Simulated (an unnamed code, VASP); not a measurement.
## Al16GaB15O47 (V_O-Ga_B): VASP beside the unnamed code

One calculation is typed for both programs; each brings its own data sets. How far apart do they land? The cell is taken from a series of runs on this material, whose earlier steps may have relaxed, scaled, displaced or heated it; both programs get it as it stands.

Main program and level: unnamed code; plane waves, with VASP 6.6.1 beside it; HSE06.

### 1. Starting point

The cell holds 79 atoms: 16 Al, 15 B, 47 O and 1 Ga. Cell: a = 10.516 Å, b = 10.516 Å, c = 10.516 Å, α = 50.4°, β = 50.4°, γ = 50.4°. It derives from AlBO3 (AlBO3 (R-3c)). Nearest the centre at fractional (0.625, 0.548, 0.202): Ga79 at 0.61 Å, O78 at 2.03 Å, O45 at 2.05 Å, O70 at 2.45 Å, O47 at 2.52 Å, Al10 at 2.54 Å, Al15 at 2.57 Å, O71 at 2.64 Å. The cell carries charge +1.

As a file:

```xyz
79
Lattice="4.4753 2.5838 9.1583 -4.4753 2.5838 9.1583 0.0000 -5.1676 9.1583" Properties=species:S:1:pos:R:3 pbc="T T T"
Al   -4.4509   -2.5652   18.2914
Al   -0.0069   -0.0296    6.8900
Al    4.4686    0.0006   13.7342
Al    0.0015   -2.5750   11.4277
Al   -2.1915   -3.7683   13.6966
Al   -2.2732    1.3365   11.4612
Al   -2.2134   -1.3023    9.1564
Al   -2.2674   -1.3054   16.0714
Al    2.1667   -3.8662   13.7128
Al    2.4136    1.2870   11.2949
Al   -2.2294    1.2758   18.3215
Al    2.2472   -1.3128   16.0452
Al    0.0011    2.5901    9.1922
Al   -0.0252    2.5888   16.0824
Al   -0.0735   -0.2077   13.8619
Al    0.0242    0.0000   20.6213
B    -0.0397    0.0037    3.4283
B     0.0222    0.0143   10.3430
B    -0.0031   -2.5832    8.0166
B    -0.0119   -2.6469   14.9469
B    -2.2317    1.2837    8.0153
B    -2.2663    1.2940   14.8690
B    -2.2303   -1.2420   12.5823
B    -2.2257   -1.2883   19.4786
B     2.2243    1.2858    8.0133
B     2.2137    1.2509   14.8303
B     2.2244   -1.2602   12.5857
B     2.2470   -1.2833   19.4697
B     0.0592    2.5607   19.4237
B     0.0069   -0.0056   17.1805
B     0.0023   -0.0138   24.0177
O    -1.5556    0.0862    7.9991
O     0.8502    1.2868    8.0362
O    -0.7099    1.3465    5.7391
O     1.5229   -0.1077    5.7533
O    -0.8981   -1.3090    5.7227
O     0.6881   -1.3975    8.0265
O    -1.5032   -2.4098   12.5942
O     0.8429   -1.2545   12.6092
O    -0.6620   -1.1758   10.3035
O     1.5611   -2.6748   10.3143
O    -0.8532   -3.8752   10.2950
O     0.6160   -3.9550   12.5982
O    -3.8510    1.3878   12.5812
O    -1.6138    2.6007   12.6092
O    -2.9297    2.6955   10.2820
O    -0.6435    1.2157   10.4042
O    -3.0497   -0.0029   10.2921
O    -1.5261   -0.0562   12.6276
O    -3.7908   -1.1911   17.1743
O    -1.3712   -0.0001   17.1716
O    -2.9290    0.0953   14.8886
O    -0.7215   -1.4618   14.9674
O    -3.0972   -2.5793   14.9086
O    -1.5473   -2.6955   17.2043
O     3.0555    2.5813   12.5572
O     1.5700    2.6728   10.3235
O     3.8590    1.1843   10.2269
O     1.4052    0.0158   10.3290
O     2.8875   -0.0495   12.5695
O     0.6957   -1.1957   17.1849
O     3.0994   -0.0053   17.1634
O     1.5182    0.0652   14.8641
O     3.7765   -1.4106   14.8705
O     1.3548   -2.6052   14.9002
O     2.9291   -2.6984   17.1599
O    -1.5613    2.6742   17.1724
O     0.8669    3.8681   17.1460
O    -0.6798    3.9416   14.8390
O     1.4727    2.4356   14.7198
O    -0.8592    1.2879   14.8410
O     0.6931    1.1925   17.1516
O    -1.5681    0.1375   21.7531
O     0.8747    1.3501   21.7404
O    -0.6602    1.3959   19.4543
O     1.5673   -0.0924   19.4413
O    -0.8500   -1.2897   19.4835
O     0.8296   -1.2054   21.7574
Ga    0.1133    2.3782   13.0007
```

### 2. The unnamed code: single point, HSE06

The unnamed code runs on its default PAW (the set named soft_2) files.

A single point takes one fixed geometry, so differences don't come from the geometry; what else differs is listed under the comparison.

Input file input.yaml:

```yaml
crystal:
  checkpoint: "../qp1_M1.hrelax.run"
  host: checkpoint
total_charge: 1
basis:
  ecutwfc: 420
  xc_grid: 2
hamiltonian:
  xc: hse06
kpoints:
  mp_grid: { grid: [1, 1, 1] }
magnetization:
  spin_polarized: true
  initial_magnetization: 1
  spin_locking: { lock_magnetization: hard }
scf:
  occupations: { method: fixed }
  max_iter: 60
output:
  forces: true
  charged_corrections:
    epsilon: [3.35, 3.35, 3.06]
    static_epsilon: [8.63, 8.63, 8.51]
    defect_position: [0.625, 0.548024, 0.201976]
  eigenvalues: true
  eigenstates: { localisation: true }
  efg: {}
checkpoint:
  read: "../qp1_M1.hrelax.run"
  write: "../qp1_M1.hyb.run"
  compress: false
  write_wavefunctions: false
  write_every: 100000
```

The run is started by

```console
$ dft run input.yaml --threads 32 --pin off --max-ram 84787MiB --backend cuda --events-out ev --progress --plain --runs-dir out --max-vram 78GiB
```

Numbers of over 12 decimals in the logs are rounded to 6 here.

What it wrote:

```text
crystal.checkpoint: the structure is that of <dir>, a `relax` run, at its step 5: its result, under hse06 at a charge of 1 e; 79 atoms read, 0 with a starting moment; crystal.structure_sha256 for this input is
exact exchange: scf.exx.singularity resolves to wigner_seitz, which cuts the screened interaction at the faces of the exchange supercell's Wigner-Seitz cell, so that each pair interacts once, at the shortest of its separations (the periodic images that this leaves out come, for a point-like exchange hole, to about 0.025 eV on a filled level). The cut falls within the interaction's reach, and what an exchange supercel
Engine: dft, aarch64-unknown-linux-gnu
Pseudopotentials: kind: paw
Pseudopotential: Al, paw, valence charge 3, recommended cutoff 420 eV (normal), Al.paw
Pseudopotential: B, paw, valence charge 3, recommended cutoff 420 eV (normal), B.paw
Pseudopotential: O, paw, valence charge 6, recommended cutoff 420 eV (normal), O.paw
Pseudopotential: Ga, paw, valence charge 13, recommended cutoff 420 eV (normal), Ga.paw
Functional definition: HSE06
  parameter a = 0.25
  parameter omega = 0.11/bohr
  exchange = pbe_x - a*pbe_x_sr(omega) + a*exact_x_sr(omega)
  correlation = pbe_c
davidson cushion auto → on  (no smearing: the cushion is to keep the highest requested band from converging to the state above it; pin scf.eigensolver.cushion to override)
device memory: the entry about to start is reckoned to put 5.5 GiB on a device that reports 159.2 GiB free (of which the cap on the GPU budget leaves the run 78.0 GiB)
GPU FFT provider: cuFFT
GPU libraries: cuBLAS 13.8.1, cuFFT 12.4.0, cuSOLVER 12.3.2
GPU matrix products: emulated (plane waves: as basis.precision tells), large ones in fixed point in workspaces of 1.00 GiB
Crystal: 79 atoms, lattice volume = 635.403 Å³
Basis set: ecut = 420 eV, 12439 PW (Γ), exchange–correlation on 144×144×144 points (8 copies of the dense FFT grid, shifted against one another)
Bands: 273, of which v1, the nominal top of the filled ones, is band 194 counted from 1 (193 counted from 0)
Symmetry: 1 space group operations
Space group: P1 (ITA 1), of the structure as read, at distance tolerance 8.6e-5 Å
Magnetic group: BNS 1.1 (UNI 1), of the structure as read, at distance tolerance 8.6e-5 Å
k-points: 1
Non-local potential: Al, projectors of the file, l = 0: 2, l = 1: 2, l = 2: 1
Non-local potential: B, projectors of the file, l = 0: 2, l = 1: 2, l = 2: 1
Non-local potential: O, projectors of the file, l = 0: 2, l = 1: 2, l = 2: 1
Non-local potential: Ga, projectors of the file, l = 0: 2, l = 1: 2, l = 2: 3, l = 3: 1
PAW form: soft (Blöchl's): semilocal exchange-correlation on the pseudo side does not see the compensation charge
PAW frozen core: Al, regenerated for the run's functional, and the local potential with it (the file was generated under x = pbe(κ = 0.804, μ = 0.219515), c = pbe(β = 0.066725))
PAW frozen core: B, regenerated for the run's functional, and the local potential with it (the file was generated under x = pbe(κ = 0.804, μ = 0.219515), c = pbe(β = 0.066725))
PAW frozen core: O, regenerated for the run's functional, and the local potential with it (the file was generated under x = pbe(κ = 0.804, μ = 0.219515), c = pbe(β = 0.066725))
PAW frozen core: Ga, regenerated for the run's functional, and the local potential with it (the file was generated under x = pbe(κ = 0.804, μ = 0.219515), c = pbe(β = 0.066725))
PAW one-centre angular grid: Al, 110 points (default); XC on 64 Gauss nodes
PAW one-centre angular grid: B, 110 points (default); XC on 64 Gauss nodes
PAW one-centre angular grid: O, 110 points (default); XC on 96 Gauss nodes
PAW one-centre angular grid: Ga, 590 points (default); XC on 64 Gauss nodes
Initial density: read from a saved state, or passed on in memory by an earlier SCF of this step, an earlier step, the calling program or the single point that the run made first
Stability of the state it starts from, as read at its close in the collinear treatment: not read, because the functional holds exact exchange (a hybrid, or Hartree-Fock), whose exchange loop this test does not read (fock_operator); its run was given moments
Starting moments: Σ|m| = 1 μB on 79 of 79 sites; this step starts from the density that it was given
Initial wavefunctions: those read from a saved state, or passed on in memory by an earlier step or the calling program
GPU buffer pool allocated for 373248 grid points (all kernels)
GPU transforms: local potential and band sums: pruned to the plane-wave sphere, on 72×72×72
Functional: x = pbe(κ = 0.804, μ = 0.219515) + 0.25 (exact − pbe) at short range (hse, ω = 0.207870 Å⁻¹), c = pbe(β = 0.066725); HSE06 as pw.x's `hse` composes it (authors' and Libxc's form: `xc: wpbeh`)
Exchange kernel: α = 0.2500, screened, ω = 0.2079 Å⁻¹, Wigner–Seitz truncation, v(0) = 832.2294 eV·Å³, q-mesh 1×1×1, nearest image of the exchange supercell L = 8.95 Å, pair-density grid 45×45×45, without the augmentation charges, whose exchange is taken in its separable form (sized by the pseudopotential files, 50×50×72 at the most), smooth part of the exact exchange by density-matrix convolution of real orbitals (p
Frozen-core exchange: fock
[...]
greatest PAW one-centre occupation: 0.997 electrons in one spin orbital (limit 2), on the Ga atom at site 61 (counted from 0), in its partial waves of l = 2
hybrid outer 1: dexx = +3.502e-11 eV, tail = 1.46e-9 eV
GPU FFT provider: cuFFT
GPU libraries: cuBLAS 13.8.1, cuFFT 12.4.0, cuSOLVER 12.3.2
GPU matrix products: emulated (plane waves: as basis.precision tells), large ones in fixed point in workspaces of 1.00 GiB
Initial density: handed on by an earlier stage of this run
Initial wavefunctions: those handed on with the density
GPU buffer pool allocated for 373248 grid points (all kernels)
GPU transforms: local potential and band sums: pruned to the plane-wave sphere, on 72×72×72
Exchange kernel: α = 0.2500, screened, ω = 0.2079 Å⁻¹, Wigner–Seitz truncation, v(0) = 832.2294 eV·Å³, q-mesh 1×1×1, nearest image of the exchange supercell L = 8.95 Å, pair-density grid 45×45×45, without the augmentation charges, whose exchange is taken in its separable form (sized by the pseudopotential files, 50×50×72 at the most), smooth part of the exact exchange by density-matrix convolution of real orbitals (p
Frozen-core exchange: fock
SCF iter   1: F=—  HF=-41496.253418 eV  |Δ(HF+E_count)|=         —  Δρ=1.98e-7 (↑1.98e-7 ↓1.64e-7)  dr2=6.29e-10  dr2_m=1.26e-11  M=1.000 μB ∫|m|=1.098 μB sched 1.88e-12)  Hψ=1249
SCF iter   2: F=-41496.253418 eV  HF=-41496.253418 eV  |Δ(HF+E_count)|=  1.53e-10  Δρ=1.25e-7 (↑1.25e-7 ↓1.04e-7)  dr2=2.14e-10  dr2_m=6.29e-12  M=1.000 μB ∫|m|=1.098 μB sched 1.00e-12)  Hψ=1257
SCF 2 converged in 2 iterations: F = -41496.253418 eV  dr2 = 2.14e-10
  Residual-converged pass: ⟨swp⟩=2.0  Hψ=953  notcnv=0  max |occ|·‖R‖ = 2.1e-7 eV (tolerance 2.7e-7 eV)  dr2=2.11e-10  dr2_m=6.28e-12  dr2_onsite=1.13e-11  max |Δocc| = 0.0e0
hybrid outer 2: dexx = +6.821e-12 eV, tail = 4.62e-10 eV, Δε = 1.90e-6 eV (about 5.08e-6 eV left of the loop's levels), ΔF = 3.97e-5 eV/Å (tail 1.67e-4)
this state was not tested for a lower state beside it, because the functional holds exact exchange (a hybrid, or Hartree-Fock), whose exchange loop this test does not read (fock_operator); the stability check (scf.self_checks: high) cannot read this state: a pseudopotential is PAW: the check reads norm-conserving sets alone
hybrid SCF converged: 2 outer / 4 inner (+0 warm-up), last move |dexx| = 6.82e-12 eV, tail = 4.62e-10 eV
Magnetization: 1.0000 μB (194.0000 up, 193.0000 down)
Absolute magnetization: 1.0838 μB (∫|ρ↑−ρ↓|, with the PAW one-centre terms)
Spin contamination: 0.0020 ħ² per cell (⟨S²⟩ above its minimum at these occupations)
Per-site moments (μB) at R_I (Å): [(2.050456329571142e-5, 0.779564), (-3.1597371461302455e-5, 0.786817), (0.000669524, 0.565629), (-0.000137077, 0.566490), (3.988689962732713e-5, 0.567302), (0.000288905, 0.566891), (0.000218552, 0.563860), (0.000230158, 0.564074), (0.000746448
Free energy (F): -41496.253418 eV
Frozen-core exchange: fock
Harris-Foulkes:  -41496.253418 eV  (|F-HF|=8.73e-11)
Internal energy: -41496.253418 eV  (E = F + TS)
E sigma→0 (E₀):  -41496.253418 eV
Fermi energy:    7.639008 (↑ 7.639008, ↓ 6.165271) eV
--- Per-component energies (eV) ---
  E_band       = -723.924290
  E_kinetic    = 9704.932750
  E_local      = -18423.994511  (includes V_loc(G=0)·N_el)
  E_nonlocal   = 2955.276676
  E_hartree    = 6800.041325
  E_xc         = -3772.541102
  E_vxc        = -4441.237089  (∫ρ·V_xc dr)
  E_exx        = -1129.419049  (= α·E_x^exact, valence–valence)
  E_paw        = -17912.578518  (= ΣΔE_a)
  E_vpaw       = -1860.265502  (= ΣTr[D̂ρ^β])
  E_aug_tail   = 0.118849  (compensation charges beyond the density's cutoff)
  E_ewald      = -19716.043153
  E_core_change = -2.046685  (= ΣΔE_core)
  E_smearing   = -0.000000  (= −TS)
  E_closure    = -0.000000  (closes the sum)
  E_deformation_potential = 17.282237  (in the stress; not in F)
  Σ components = -41496.253418   (vs F -41496.253418, Δ=0.00e0)
--- Forces (eV/Å), atoms counted from 1 ---
  atom   1  Al    -0.00596388     0.00164675     0.00288498
  atom   2  Al    -0.00258863     0.00387777     0.00008240
  atom   3  B      0.00649135    -0.01656315     0.00121299
  atom   4  B     -0.00026358    -0.00327032     0.00540791
  atom   5  O     -0.00542304     0.00010713     0.00012836
  atom   6  O     -0.00114812    -0.00385913    -0.00542863
  [... 73 more lines of this table ...]
  max |Σ_I F_I| component: 4.73e-5 eV/Å
--- PAW observables at the nuclei: V_zz in 10²¹ V/m², potentials from the cell's mean, atoms counted from 1 ---
  atom   1  Al V_zz =    +0.602407   η = 0.9434   by run symmetry: allowed
            electrostatic potential = -1229.322937 V   contact ρ = 10065.464256 e/Å³   contact ρ_s (e/Å³): all electrons +0.000780, valence +0.000775
  atom   2  Al V_zz =    +0.805424   η = 0.7354   by run symmetry: allowed
            electrostatic potential = -1229.275163 V   contact ρ = 10065.453156 e/Å³   contact ρ_s (e/Å³): all electrons -0.001554, valence -0.001549
  atom   3  B  V_zz =    +3.058585   η = 0.0613   by run symmetry: allowed
            electrostatic potential = -324.609354 V   contact ρ = 485.302478 e/Å³   contact ρ_s (e/Å³): all electrons +0.019965, valence +0.019681
  [... 152 more lines of this table ...]
--- Charged-cell corrections in eV (Makov–Payne, q = +1.000 e, ε = [3.350, 3.350, 3.060] of the electrons, [8.630, 8.630, 8.510] with the ions) ---
  F (periodic)     = -41496.253418  (uncorrected; the corrections below are reported, never added to it)
  E_corr1          = +0.733968  (monopole, q²α_M/2ε̄L, of the cell on which ε is isotropic)
  F Makov-Payne    = n/a  (the rows are of the electrons' constant alone; dft place-levels tells what screens the charge)
  no potential alignment in this run, which stands beside a crystal: run the host's input off dft write-host-input, and read the two finished runs by dft place-levels (neither reads a slab, a wire or a sheet, whose cell leaves a vacuum)
--- Band table (eV) ---
  k-point 0 ↑: bands = ["-15.9973", "-15.3449", "-15.1671", "-15.0372", "-14.9041", "-14.8791", "-14.7996", "-14.7877", "-14.7816", "-14.7144", "-14.7001", "-14.5720", "-14.3602", "-14.2844", "-14.251
  k-point 0 ↓: bands = ["-15.9860", "-15.3322", "-15.1593", "-15.0105", "-14.8860", "-14.8694", "-14.7898", "-14.7818", "-14.7757", "-14.7028", "-14.6929", "-14.5626", "-14.3505", "-14.2706", "-14.241
```

It took 11 s on 1 × NVIDIA GB200 (shared by up to 2 runs) with 32 threads of Arm Neoverse V2, shared host; peak memory 2.2 GiB.

[end of part 1 of 2]

[Lines on the potential files, build, host, timing and source positions are cut from VASP's logs without a mark.]

[Logs are printed without paths, hosts, clocks, repeated set-up lines and the standing remarks that a program may print on its own settings, such as how far it seeks lower states.]

[Hosts, paths, dates, database ids (printed as entryN), source tags and the programs' standing remarks are cut or masked in the printed files.]

[VASP runs that did not converge can be left out without a line of their own.]
